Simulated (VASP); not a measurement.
# Band-edge properties of CdCl2 (P-4m2), part 9 of 10

Aim: the gap of CdCl2, the masses at its band edges and their response to strain. The start is a computed cell from the Materials Project.

VASP 6.6.1, plane waves and PAW; the level of theory is named at each step.

So far, least gap on mesh and path (eV): step 3 (bands on a dense mesh, PBEsol) 2.99; step 5 (bands with spin-orbit coupling, PBEsol, spin-orbit coupling) 2.96; step 8 (bands on the mesh of the strain series, PBEsol) 2.99; step 10 (bands of the strained cell, strain hydrostatic -0.5 %, PBEsol) 2.97; step 18 (bands of the strained cell, PBEsol) 2.98.

### 20. Bands of the strained cell

Level of this step: PBEsol; plane waves and PAW (Cd, Cl) (VASP).

INCAR reads:

```
SYSTEM = CdCl2
PREC = Accurate
ENCUT = 400
EDIFF = 1E-06
NELM = 100
ISMEAR = 0
SIGMA = 0.02
LREAL = .FALSE.
ALGO = Normal
GGA = PS
NBANDS = 26
LORBIT = 11
LWAVE = .FALSE.
LCHARG = .FALSE.
KPAR = 4
ISIF = 2
```

POSCAR reads:

```
CdCl2
1.0
    4.0770760000      0.0000000000      0.0000000000
    0.0000000000      4.0974613800      0.0000000000
    0.0000000000      0.0000000000      5.3465560000
Cd Cl
1 2
Direct
    0.5000000000      0.5000000000      0.5007887625
    0.0000000000      0.5000000000      0.2360628600
    0.5000000000      0.0000000000      0.7631483775
```

KPOINTS reads:

```
Automatic mesh
0
Gamma
8 8 6
0 0 0
```

KPOINTS_OPT reads:

```
Line mode
16
Line-mode
Reciprocal
  0.00000000   0.00000000   0.00000000 GAMMA
  0.50000000   0.00000000   0.00000000 X

  0.50000000   0.00000000   0.00000000 X
  0.50000000   0.50000000   0.00000000 S

  0.50000000   0.50000000   0.00000000 S
  0.00000000   0.50000000   0.00000000 Y

  0.00000000   0.50000000   0.00000000 Y
  0.00000000   0.00000000   0.00000000 GAMMA

  0.00000000   0.00000000   0.00000000 GAMMA
  0.00000000   0.00000000   0.50000000 Z

  0.00000000   0.00000000   0.50000000 Z
  0.50000000   0.00000000   0.50000000 U

  0.50000000   0.00000000   0.50000000 U
  0.50000000   0.50000000   0.50000000 R

  0.50000000   0.50000000   0.50000000 R
  0.00000000   0.50000000   0.50000000 T

  0.00000000   0.50000000   0.50000000 T
  0.00000000   0.00000000   0.50000000 Z

  0.00000000   0.50000000   0.00000000 Y
  0.00000000   0.50000000   0.50000000 T

  0.50000000   0.00000000   0.50000000 U
  0.50000000   0.00000000   0.00000000 X

  0.50000000   0.50000000   0.00000000 S
  0.50000000   0.50000000   0.50000000 R
```

The projector-augmented-wave data sets are Cd and Cl (PBE family, release 64).

On the command line:

```console
$ mpirun -np 4 vasp_std
```

The program printed:

```text
[... set-up lines as in an earlier step ...]
 entering main loop
       N       E                     dE             d eps       ncg     rms          rms(c)
DAV:   1     0.154958273294E+03    0.15496E+03   -0.10364E+04  5224   0.719E+02
DAV:   2     0.609547936364E+00   -0.15435E+03   -0.14801E+03  6296   0.208E+02
DAV:   3    -0.875671207862E+01   -0.93663E+01   -0.93255E+01  6440   0.527E+01
DAV:   4    -0.884301707412E+01   -0.86305E-01   -0.86283E-01  6434   0.522E+00
[...]
DAV:  12    -0.815970827980E+01   -0.37781E-04   -0.36075E-05  5600   0.310E-02    0.633E-03
DAV:  13    -0.815971180260E+01   -0.35228E-05   -0.43940E-06  6370   0.148E-02    0.699E-03
DAV:  14    -0.815971269999E+01   -0.89740E-06   -0.97258E-07  4838   0.548E-03
   1 F= -.81597127E+01 E0= -.81597127E+01  d E =-.119372E-32
 Start KPOINTS_OPT (optional k-point list driver)
k-point batch [1-100\192]
       N       E                     dE             ncg
DAV:   1    -0.843497390338E+03   -0.44353E+05     5248
DAV:   2    -0.160823419751E+05   -0.15239E+05     6302
DAV:   3    -0.169906234692E+05   -0.90828E+03     6382
DAV:   4    -0.169991137216E+05   -0.84903E+01     6308
DAV:   5    -0.169992433644E+05   -0.12964E+00     6504
DAV:   6    -0.169992459707E+05   -0.26062E-02     6388
DAV:   7    -0.169992460289E+05   -0.58214E-04     6494
DAV:   8    -0.169992460301E+05   -0.11659E-05     4764
DAV:   9    -0.169992460302E+05   -0.17383E-06     4042
k-point batch [101-192\192]
       N       E                     dE             ncg
DAV:   1     0.409571252837E+04   -0.62295E+05     4808
DAV:   2    -0.980030822797E+04   -0.13896E+05     5768
DAV:   3    -0.106024653346E+05   -0.80216E+03     5826
DAV:   4    -0.106099602931E+05   -0.74950E+01     6252
DAV:   5    -0.106100765312E+05   -0.11624E+00     6010
DAV:   6    -0.106100788826E+05   -0.23514E-02     6282
DAV:   7    -0.106100789347E+05   -0.52039E-04     5884
DAV:   8    -0.106100789358E+05   -0.10721E-05     5016
DAV:   9    -0.106100789359E+05   -0.14240E-06     4324
```

Run time: 40 s. Hardware: 4 MPI ranks of Intel Xeon Platinum 8488C (Sapphire Rapids), shared host; peak memory 1.4 GiB.

OUTCAR, selected parts (step 20):

```text
  Total       -0.3772923     -0.4639749     -0.1294196      0.0000000      0.0000000      0.0000000
  in kB       -6.7678508     -8.3227579     -2.3215224      0.0000000      0.0000000      0.0000000
  external PRESSURE =      -5.8040437 kB  Pullay stress =       0.0000000 kB

 POSITION                                       TOTAL-FORCE (eV/Angst)
 -----------------------------------------------------------------------------------
      2.03854      2.04873      2.67750         0.000000      0.000000     -0.000640
      0.00000      2.04873      1.26212         0.000000      0.000000      0.000376
      2.03854      0.00000      4.08022         0.000000      0.000000      0.000264
 -----------------------------------------------------------------------------------
    total drift:                                0.000000      0.000000     -0.000294

  FREE ENERGIE OF THE ION-ELECTRON SYSTEM (eV)
  ---------------------------------------------------
  free  energy   TOTEN  =        -8.1597127000 eV

  energy  without entropy=       -8.1597127000  energy(sigma->0) =       -8.15971270

[... 2 parts as in an earlier step ...]

[... 1 further part left out ...]
[key lines of the parts left out:]
E-fermi :  -1.3824
```

The run ends at a pressure of -0.58 GPa, with forces up to 6.4e-4 eV/Å.

### 21. Strained cell, atoms relaxed

Changes to INCAR since step 20:

```diff
@@ -10,3 +10,3 @@
 GGA = PS
-NBANDS = 26
+NBANDS = 19
 LORBIT = 11
@@ -15,2 +15,5 @@
 KPAR = 4
+IBRION = 2
+NSW = 30
 ISIF = 2
+EDIFFG = -0.003
```

POSCAR reads:

```
CdCl2
1.0
    4.0770760000      0.0000000000      0.0000000000
    0.0000000000      4.0770760000      0.0000000000
    0.0000000000      0.0000000000      5.3198232200
Cd Cl
1 2
Direct
    0.5000000000      0.5000000000      0.5000000000
    0.0000000000      0.5000000000      0.2354569280
    0.5000000000      0.0000000000      0.7645430720
```

KPOINTS is that of step 20.

On the command line:

```console
$ mpirun -np 4 vasp_std
```

The program printed:

```text
[... set-up lines as in an earlier step ...]
 entering main loop
       N       E                     dE             d eps       ncg     rms          rms(c)
DAV:   1     0.160439636020E+03    0.16044E+03   -0.10908E+04  2288   0.985E+02
DAV:   2     0.138501421693E+01   -0.15905E+03   -0.15479E+03  2774   0.263E+02
DAV:   3    -0.872875455198E+01   -0.10114E+02   -0.10081E+02  2683   0.683E+01
DAV:   4    -0.883815539698E+01   -0.10940E+00   -0.10937E+00  2771   0.755E+00
[...]
DAV:  12    -0.816057621846E+01   -0.59379E-04   -0.65200E-05  2465   0.631E-02    0.556E-03
DAV:  13    -0.816057809049E+01   -0.18720E-05   -0.37632E-06  2998   0.203E-02    0.665E-03
DAV:  14    -0.816057904574E+01   -0.95525E-06   -0.12189E-06  2026   0.716E-03
   1 F= -.81605790E+01 E0= -.81605790E+01  d E =-.816058E+01
[...]
N       E                     dE             d eps       ncg     rms          rms(c)
DAV:   1    -0.816065744008E+01   -0.79350E-04   -0.12051E-02  2313   0.519E-01    0.603E-02
DAV:   2    -0.816069718683E+01   -0.39747E-04   -0.43916E-04  2650   0.128E-01    0.242E-02
DAV:   3    -0.816069590460E+01    0.12822E-05   -0.37843E-06  2871   0.142E-02    0.160E-02
DAV:   4    -0.816069526528E+01    0.63932E-06   -0.68285E-06  2349   0.142E-02
   2 F= -.81606953E+01 E0= -.81606953E+01  d E =-.116220E-03
 trial-energy change:   -0.000116  1 .order   -0.000115   -0.000135   -0.000095
 step:   3.3411(harm=  3.3411)  dis= 0.00603  next Energy=    -8.160805 (dE=-0.226E-03)
[...]
N       E                     dE             d eps       ncg     rms          rms(c)
DAV:   1    -0.816061297436E+01    0.82930E-04   -0.66185E-02  2301   0.122E+00    0.141E-01
DAV:   2    -0.816083092907E+01   -0.21795E-03   -0.24199E-03  2629   0.299E-01    0.556E-02
DAV:   3    -0.816082476177E+01    0.61673E-05   -0.20956E-05  2877   0.335E-02    0.370E-02
DAV:   4    -0.816082193922E+01    0.28226E-05   -0.34673E-05  2516   0.320E-02    0.999E-03
DAV:   5    -0.816082220870E+01   -0.26948E-06   -0.52088E-06  2481   0.129E-02
   3 F= -.81608222E+01 E0= -.81608222E+01  d E =-.243163E-03
[...]
reached required accuracy - stopping structural energy minimisation
```

Elapsed: 16 s, on 4 MPI ranks; peak memory 0.83 GiB.

Parts of OUTCAR (step 21):

```text
  Total       -0.3566108     -0.3566108     -0.0904313      0.0000000      0.0000000     -0.0000000
  in kB       -6.4611561     -6.4611561     -1.6384558      0.0000000      0.0000000     -0.0000000
  external PRESSURE =      -4.8535893 kB  Pullay stress =       0.0000000 kB

 POSITION                                       TOTAL-FORCE (eV/Angst)
 -----------------------------------------------------------------------------------
      2.03854      2.03854      2.65991         0.000000      0.000000      0.000000
      0.00000      2.03854      1.24656         0.000000      0.000000     -0.002812
      2.03854      0.00000      4.07326         0.000000      0.000000      0.002812
 -----------------------------------------------------------------------------------
    total drift:                                0.000000      0.000000      0.000000

  FREE ENERGIE OF THE ION-ELECTRON SYSTEM (eV)
  ---------------------------------------------------
  free  energy   TOTEN  =        -8.1608222087 eV

  energy  without entropy=       -8.1608222087  energy(sigma->0) =       -8.16082221

[... 2 parts as in an earlier step ...]

[... 2 further parts left out ...]
[key lines of the parts left out:]
E-fermi :  -1.3237
```

### 22. Bands of the strained cell

Changes to INCAR since step 21:

```diff
@@ -10,3 +10,3 @@
 GGA = PS
-NBANDS = 19
+NBANDS = 26
 LORBIT = 11
@@ -15,5 +15,2 @@
 KPAR = 4
-IBRION = 2
-NSW = 30
 ISIF = 2
-EDIFFG = -0.003
```

POSCAR reads:

```
CdCl2
1.0
    4.0770760000      0.0000000000      0.0000000000
    0.0000000000      4.0770760000      0.0000000000
    0.0000000000      0.0000000000      5.3198232200
Cd Cl
1 2
Direct
    0.5000000000      0.5000000000      0.5000000000
    0.0000000000      0.5000000000      0.2343234003
    0.5000000000      0.0000000000      0.7656765997
```

KPOINTS is that of step 21.

KPOINTS_OPT reads:

```
Line mode
16
Line-mode
Reciprocal
  0.00000000   0.00000000   0.00000000 GAMMA
  0.00000000   0.50000000   0.00000000 X

  0.00000000   0.50000000   0.00000000 X
  0.50000000   0.50000000   0.00000000 M

  0.50000000   0.50000000   0.00000000 M
  0.00000000   0.00000000   0.00000000 GAMMA

  0.00000000   0.00000000   0.00000000 GAMMA
  0.00000000   0.00000000   0.50000000 Z

  0.00000000   0.00000000   0.50000000 Z
  0.00000000   0.50000000   0.50000000 R

  0.00000000   0.50000000   0.50000000 R
  0.50000000   0.50000000   0.50000000 A

  0.50000000   0.50000000   0.50000000 A
  0.00000000   0.00000000   0.50000000 Z

  0.00000000   0.50000000   0.00000000 X
  0.00000000   0.50000000   0.50000000 R

  0.50000000   0.50000000   0.00000000 M
  0.50000000   0.50000000   0.50000000 A
```

On the command line:

```console
$ mpirun -np 4 vasp_std
```

The program printed:

```text
[... set-up lines as in an earlier step ...]
 entering main loop
       N       E                     dE             d eps       ncg     rms          rms(c)
DAV:   1     0.155248257253E+03    0.15525E+03   -0.10381E+04  3144   0.718E+02
DAV:   2     0.494235510476E+00   -0.15475E+03   -0.14818E+03  3774   0.209E+02
DAV:   3    -0.875559493193E+01   -0.92498E+01   -0.92092E+01  3924   0.525E+01
DAV:   4    -0.884135418433E+01   -0.85759E-01   -0.85736E-01  3844   0.523E+00
[...]
DAV:  12    -0.816081713223E+01   -0.34990E-04   -0.34652E-05  3382   0.303E-02    0.647E-03
DAV:  13    -0.816082055055E+01   -0.34183E-05   -0.43764E-06  3788   0.148E-02    0.694E-03
DAV:  14    -0.816082139898E+01   -0.84843E-06   -0.90769E-07  2924   0.524E-03
   1 F= -.81608214E+01 E0= -.81608214E+01  d E =-.431709E-28
 Start KPOINTS_OPT (optional k-point list driver)
k-point batch [1-60\144]
       N       E                     dE             ncg
DAV:   1    -0.431323984035E+03   -0.23419E+05     3136
DAV:   2    -0.956659376177E+04   -0.91353E+04     3724
DAV:   3    -0.101045179833E+05   -0.53792E+03     3936
DAV:   4    -0.101094166791E+05   -0.48987E+01     3772
DAV:   5    -0.101094916116E+05   -0.74933E-01     3970
DAV:   6    -0.101094931211E+05   -0.15094E-02     3798
DAV:   7    -0.101094931551E+05   -0.33997E-04     3914
DAV:   8    -0.101094931557E+05   -0.68440E-06     2820
[...]
k-point batch [121-144\144]
       N       E                     dE             ncg
DAV:   1     0.223198949718E+05   -0.18364E+05     1256
DAV:   2     0.187575215544E+05   -0.35624E+04     1532
DAV:   3     0.185531076414E+05   -0.20441E+03     1542
DAV:   4     0.185512498897E+05   -0.18578E+01     1668
DAV:   5     0.185512208988E+05   -0.28991E-01     1552
DAV:   6     0.185512203077E+05   -0.59112E-03     1638
DAV:   7     0.185512202945E+05   -0.13186E-04     1538
DAV:   8     0.185512202942E+05   -0.26748E-06     1296
```

Wall time 27 s (4 MPI ranks); peak memory 1 GiB; 97 s of CPU time.

Parts of OUTCAR (step 22):

```text
  Total       -0.3532123     -0.3532123     -0.0930737      0.0000000      0.0000000     -0.0000000
  in kB       -6.3995818     -6.3995818     -1.6863309      0.0000000      0.0000000     -0.0000000
  external PRESSURE =      -4.8284982 kB  Pullay stress =       0.0000000 kB

 POSITION                                       TOTAL-FORCE (eV/Angst)
 -----------------------------------------------------------------------------------
      2.03854      2.03854      2.65991         0.000000      0.000000      0.000000
      0.00000      2.03854      1.24656        -0.000000     -0.000000     -0.003029
      2.03854      0.00000      4.07326         0.000000     -0.000000      0.003029
 -----------------------------------------------------------------------------------
    total drift:                                0.000000      0.000000      0.000000

  FREE ENERGIE OF THE ION-ELECTRON SYSTEM (eV)
  ---------------------------------------------------
  free  energy   TOTEN  =        -8.1608213990 eV

  energy  without entropy=       -8.1608213990  energy(sigma->0) =       -8.16082140

[... 2 parts as in an earlier step ...]

[... 1 further part left out ...]
[key lines of the parts left out:]
E-fermi :  -1.3263
```

Electronic bands along the path, in eV, zero at the valence-band top; v1 is the highest filled band, c1 the lowest empty one:

```tsv
point	v4	v3	v2	v1	c1	c2	c3	c4
Γ	-1.35	-0.05	0.00	0.00	2.97	5.93	8.18	9.61
0.47 of the way	-1.17	-0.60	-0.35	-0.08	3.92	6.75	8.04	9.68
X	-1.02	-1.00	-0.89	-0.23	4.98	7.43	7.94	9.64
0.47 of the way	-1.37	-1.07	-1.04	-0.40	5.45	6.89	7.41	9.11
M	-1.27	-1.20	-1.20	-0.45	5.72	6.25	6.25	9.43
0.47 of the way	-1.52	-0.90	-0.67	-0.36	4.92	7.39	7.41	9.21
Γ	-1.35	-0.05	0.00	0.00	2.97	5.93	8.18	9.61
0.47 of the way	-1.24	-0.40	-0.12	-0.12	3.56	6.00	8.45	9.67
Z	-1.06	-0.78	-0.32	-0.32	4.41	5.84	9.18	9.68
0.47 of the way	-0.95	-0.50	-0.31	-0.28	4.48	6.77	8.29	9.30
R	-0.83	-0.39	-0.27	-0.23	4.28	7.41	8.52	8.80
0.53 of the way	-1.83	-0.83	-0.69	-0.44	5.50	7.79	7.90	9.45
A	-1.42	-1.42	-1.09	-0.72	6.21	7.60	7.60	10.08
0.47 of the way	-1.32	-1.06	-0.40	-0.26	5.24	7.85	8.19	8.28
Z	-1.06	-0.78	-0.32	-0.32	4.41	5.84	9.18	9.68
jump to X	-1.02	-1.00	-0.89	-0.23	4.98	7.43	7.94	9.64
0.53 of the way	-0.86	-0.65	-0.51	-0.23	4.58	7.46	8.25	9.11
R	-0.83	-0.39	-0.27	-0.23	4.28	7.41	8.52	8.80
jump to M	-1.27	-1.20	-1.20	-0.45	5.72	6.25	6.25	9.43
0.53 of the way	-1.32	-1.32	-1.19	-0.58	5.99	6.89	6.89	9.73
A	-1.42	-1.42	-1.09	-0.72	6.21	7.60	7.60	10.08
```

Of the projections kept (Cd, Cl), the largest for each band there; the rest of the weight can lie on other orbitals:

```tsv
point	v4	v3	v2	v1	c1	c2	c3	c4
Γ	Cl 0.86	Cl 0.89	Cl 0.91	Cl 0.91	Cd 0.54	Cd 0.87	Cd 0.87	Cd 0.80
X	Cl 0.93	Cl 0.83	Cl 0.80	Cl 0.97	Cd 0.54	Cl 0.68	Cd 0.65	Cd 0.83
M	Cl 0.90	Cl 0.92	Cl 0.92	Cl 1.00	Cd 0.65	Cd 0.69	Cd 0.69	Cd 0.69
Γ	Cl 0.86	Cl 0.89	Cl 0.91	Cl 0.91	Cd 0.54	Cd 0.87	Cd 0.87	Cd 0.80
Z	Cl 0.84	Cl 0.85	Cl 0.93	Cl 0.93	Cl 0.55	Cd 0.64	Cd 0.84	Cd 0.51
R	Cl 0.80	Cl 0.86	Cl 0.96	Cl 0.97	Cd 0.66	Cl 0.61	Cl 0.58	Cd 0.90
```

Between step 8 and this run (strain along z -0.5 %) the value for the least gap on mesh and path moves from 2.99 eV to 2.97 eV.

### 23. Strained cell, atoms relaxed

Changes to INCAR since step 22:

```diff
@@ -10,3 +10,3 @@
 GGA = PS
-NBANDS = 26
+NBANDS = 19
 LORBIT = 11
@@ -15,2 +15,5 @@
 KPAR = 4
+IBRION = 2
+NSW = 30
 ISIF = 2
+EDIFFG = -0.003
```

POSCAR reads:

```
CdCl2
1.0
    4.0770760000      0.0000000000      0.0000000000
    0.0000000000      4.0770760000      0.0000000000
    0.0000000000      0.0000000000      5.3732887800
Cd Cl
1 2
Direct
    0.5000000000      0.5000000000      0.5000000000
    0.0000000000      0.5000000000      0.2354569280
    0.5000000000      0.0000000000      0.7645430720
```

KPOINTS is that of step 22.

On the command line:

```console
$ mpirun -np 4 vasp_std
```

The program printed:

```text
[... set-up lines as in an earlier step ...]
 entering main loop
       N       E                     dE             d eps       ncg     rms          rms(c)
DAV:   1     0.159658390346E+03    0.15966E+03   -0.10808E+04  2280   0.983E+02
DAV:   2     0.150295183325E+01   -0.15816E+03   -0.15352E+03  2764   0.262E+02
DAV:   3    -0.873253415696E+01   -0.10235E+02   -0.10202E+02  2652   0.687E+01
DAV:   4    -0.884490926162E+01   -0.11238E+00   -0.11234E+00  2763   0.766E+00
[...]
DAV:  12    -0.816094695501E+01   -0.60985E-04   -0.66478E-05  2451   0.636E-02    0.561E-03
DAV:  13    -0.816094874344E+01   -0.17884E-05   -0.34853E-06  2961   0.191E-02    0.650E-03
DAV:  14    -0.816094971069E+01   -0.96726E-06   -0.11375E-06  2040   0.669E-03
   1 F= -.81609497E+01 E0= -.81609497E+01  d E =-.816095E+01
[...]
N       E                     dE             d eps       ncg     rms          rms(c)
DAV:   1    -0.816102531862E+01   -0.76575E-04   -0.11643E-02  2313   0.509E-01    0.601E-02
DAV:   2    -0.816106442221E+01   -0.39104E-04   -0.42510E-04  2659   0.126E-01    0.233E-02
DAV:   3    -0.816106334367E+01    0.10785E-05   -0.36958E-06  2882   0.140E-02    0.155E-02
DAV:   4    -0.816106302687E+01    0.31680E-06   -0.66075E-06  2341   0.140E-02
   2 F= -.81610630E+01 E0= -.81610630E+01  d E =-.113316E-03
 trial-energy change:   -0.000113  1 .order   -0.000111   -0.000130   -0.000092
 step:   3.3680(harm=  3.3680)  dis= 0.00598  next Energy=    -8.161169 (dE=-0.220E-03)
[...]
N       E                     dE             d eps       ncg     rms          rms(c)
DAV:   1    -0.816098071649E+01    0.82627E-04   -0.65418E-02  2313   0.121E+00    0.143E-01
DAV:   2    -0.816119818985E+01   -0.21747E-03   -0.23969E-03  2644   0.298E-01    0.553E-02
DAV:   3    -0.816119249622E+01    0.56936E-05   -0.20757E-05  2869   0.333E-02    0.369E-02
DAV:   4    -0.816119045810E+01    0.20381E-05   -0.35681E-05  2542   0.323E-02    0.980E-03
DAV:   5    -0.816119071612E+01   -0.25803E-06   -0.53331E-06  2475   0.130E-02
   3 F= -.81611907E+01 E0= -.81611907E+01  d E =-.241005E-03
[...]
reached required accuracy - stopping structural energy minimisation
```

The job ended after 16 s (4 MPI ranks; peak memory 0.81 GiB; 57 s of CPU time).

Parts of OUTCAR (step 23):

```text
  Total       -0.3919940     -0.3919940     -0.1390854      0.0000000      0.0000000     -0.0000000
  in kB       -7.0315675     -7.0315675     -2.4949076      0.0000000      0.0000000     -0.0000000
  external PRESSURE =      -5.5193476 kB  Pullay stress =       0.0000000 kB

 POSITION                                       TOTAL-FORCE (eV/Angst)
 -----------------------------------------------------------------------------------
      2.03854      2.03854      2.68664        -0.000000     -0.000000      0.000000
      0.00000      2.03854      1.27115         0.000000      0.000000      0.002909
      2.03854      0.00000      4.10214        -0.000000      0.000000     -0.002909
 -----------------------------------------------------------------------------------
    total drift:                                0.000000      0.000000      0.000000

  FREE ENERGIE OF THE ION-ELECTRON SYSTEM (eV)
  ---------------------------------------------------
  free  energy   TOTEN  =        -8.1611907161 eV

  energy  without entropy=       -8.1611907161  energy(sigma->0) =       -8.16119072

[... 2 parts as in an earlier step ...]

[... 2 further parts left out ...]
[key lines of the parts left out:]
E-fermi :  -1.4626
```

[end of part 9 of 10]

[Lines on the potential files, build, host, timing and source positions are cut from VASP's logs without a mark.]

[Logs are printed without paths, hosts, clocks, repeated set-up lines and the standing remarks that a program may print on its own settings, such as how far it seeks lower states.]

[Hosts, paths, dates, database ids (printed as entryN), source tags and the programs' standing remarks are cut or masked in the printed files.]

[In band tables of VASP the shares of atoms and orbitals are scaled to a sum of 1 inside the atoms' spheres.]

[Gaps and slopes under strain along one axis are those of the sampled path and mesh points; where strain splits equal valleys, another of them can be the edge.]
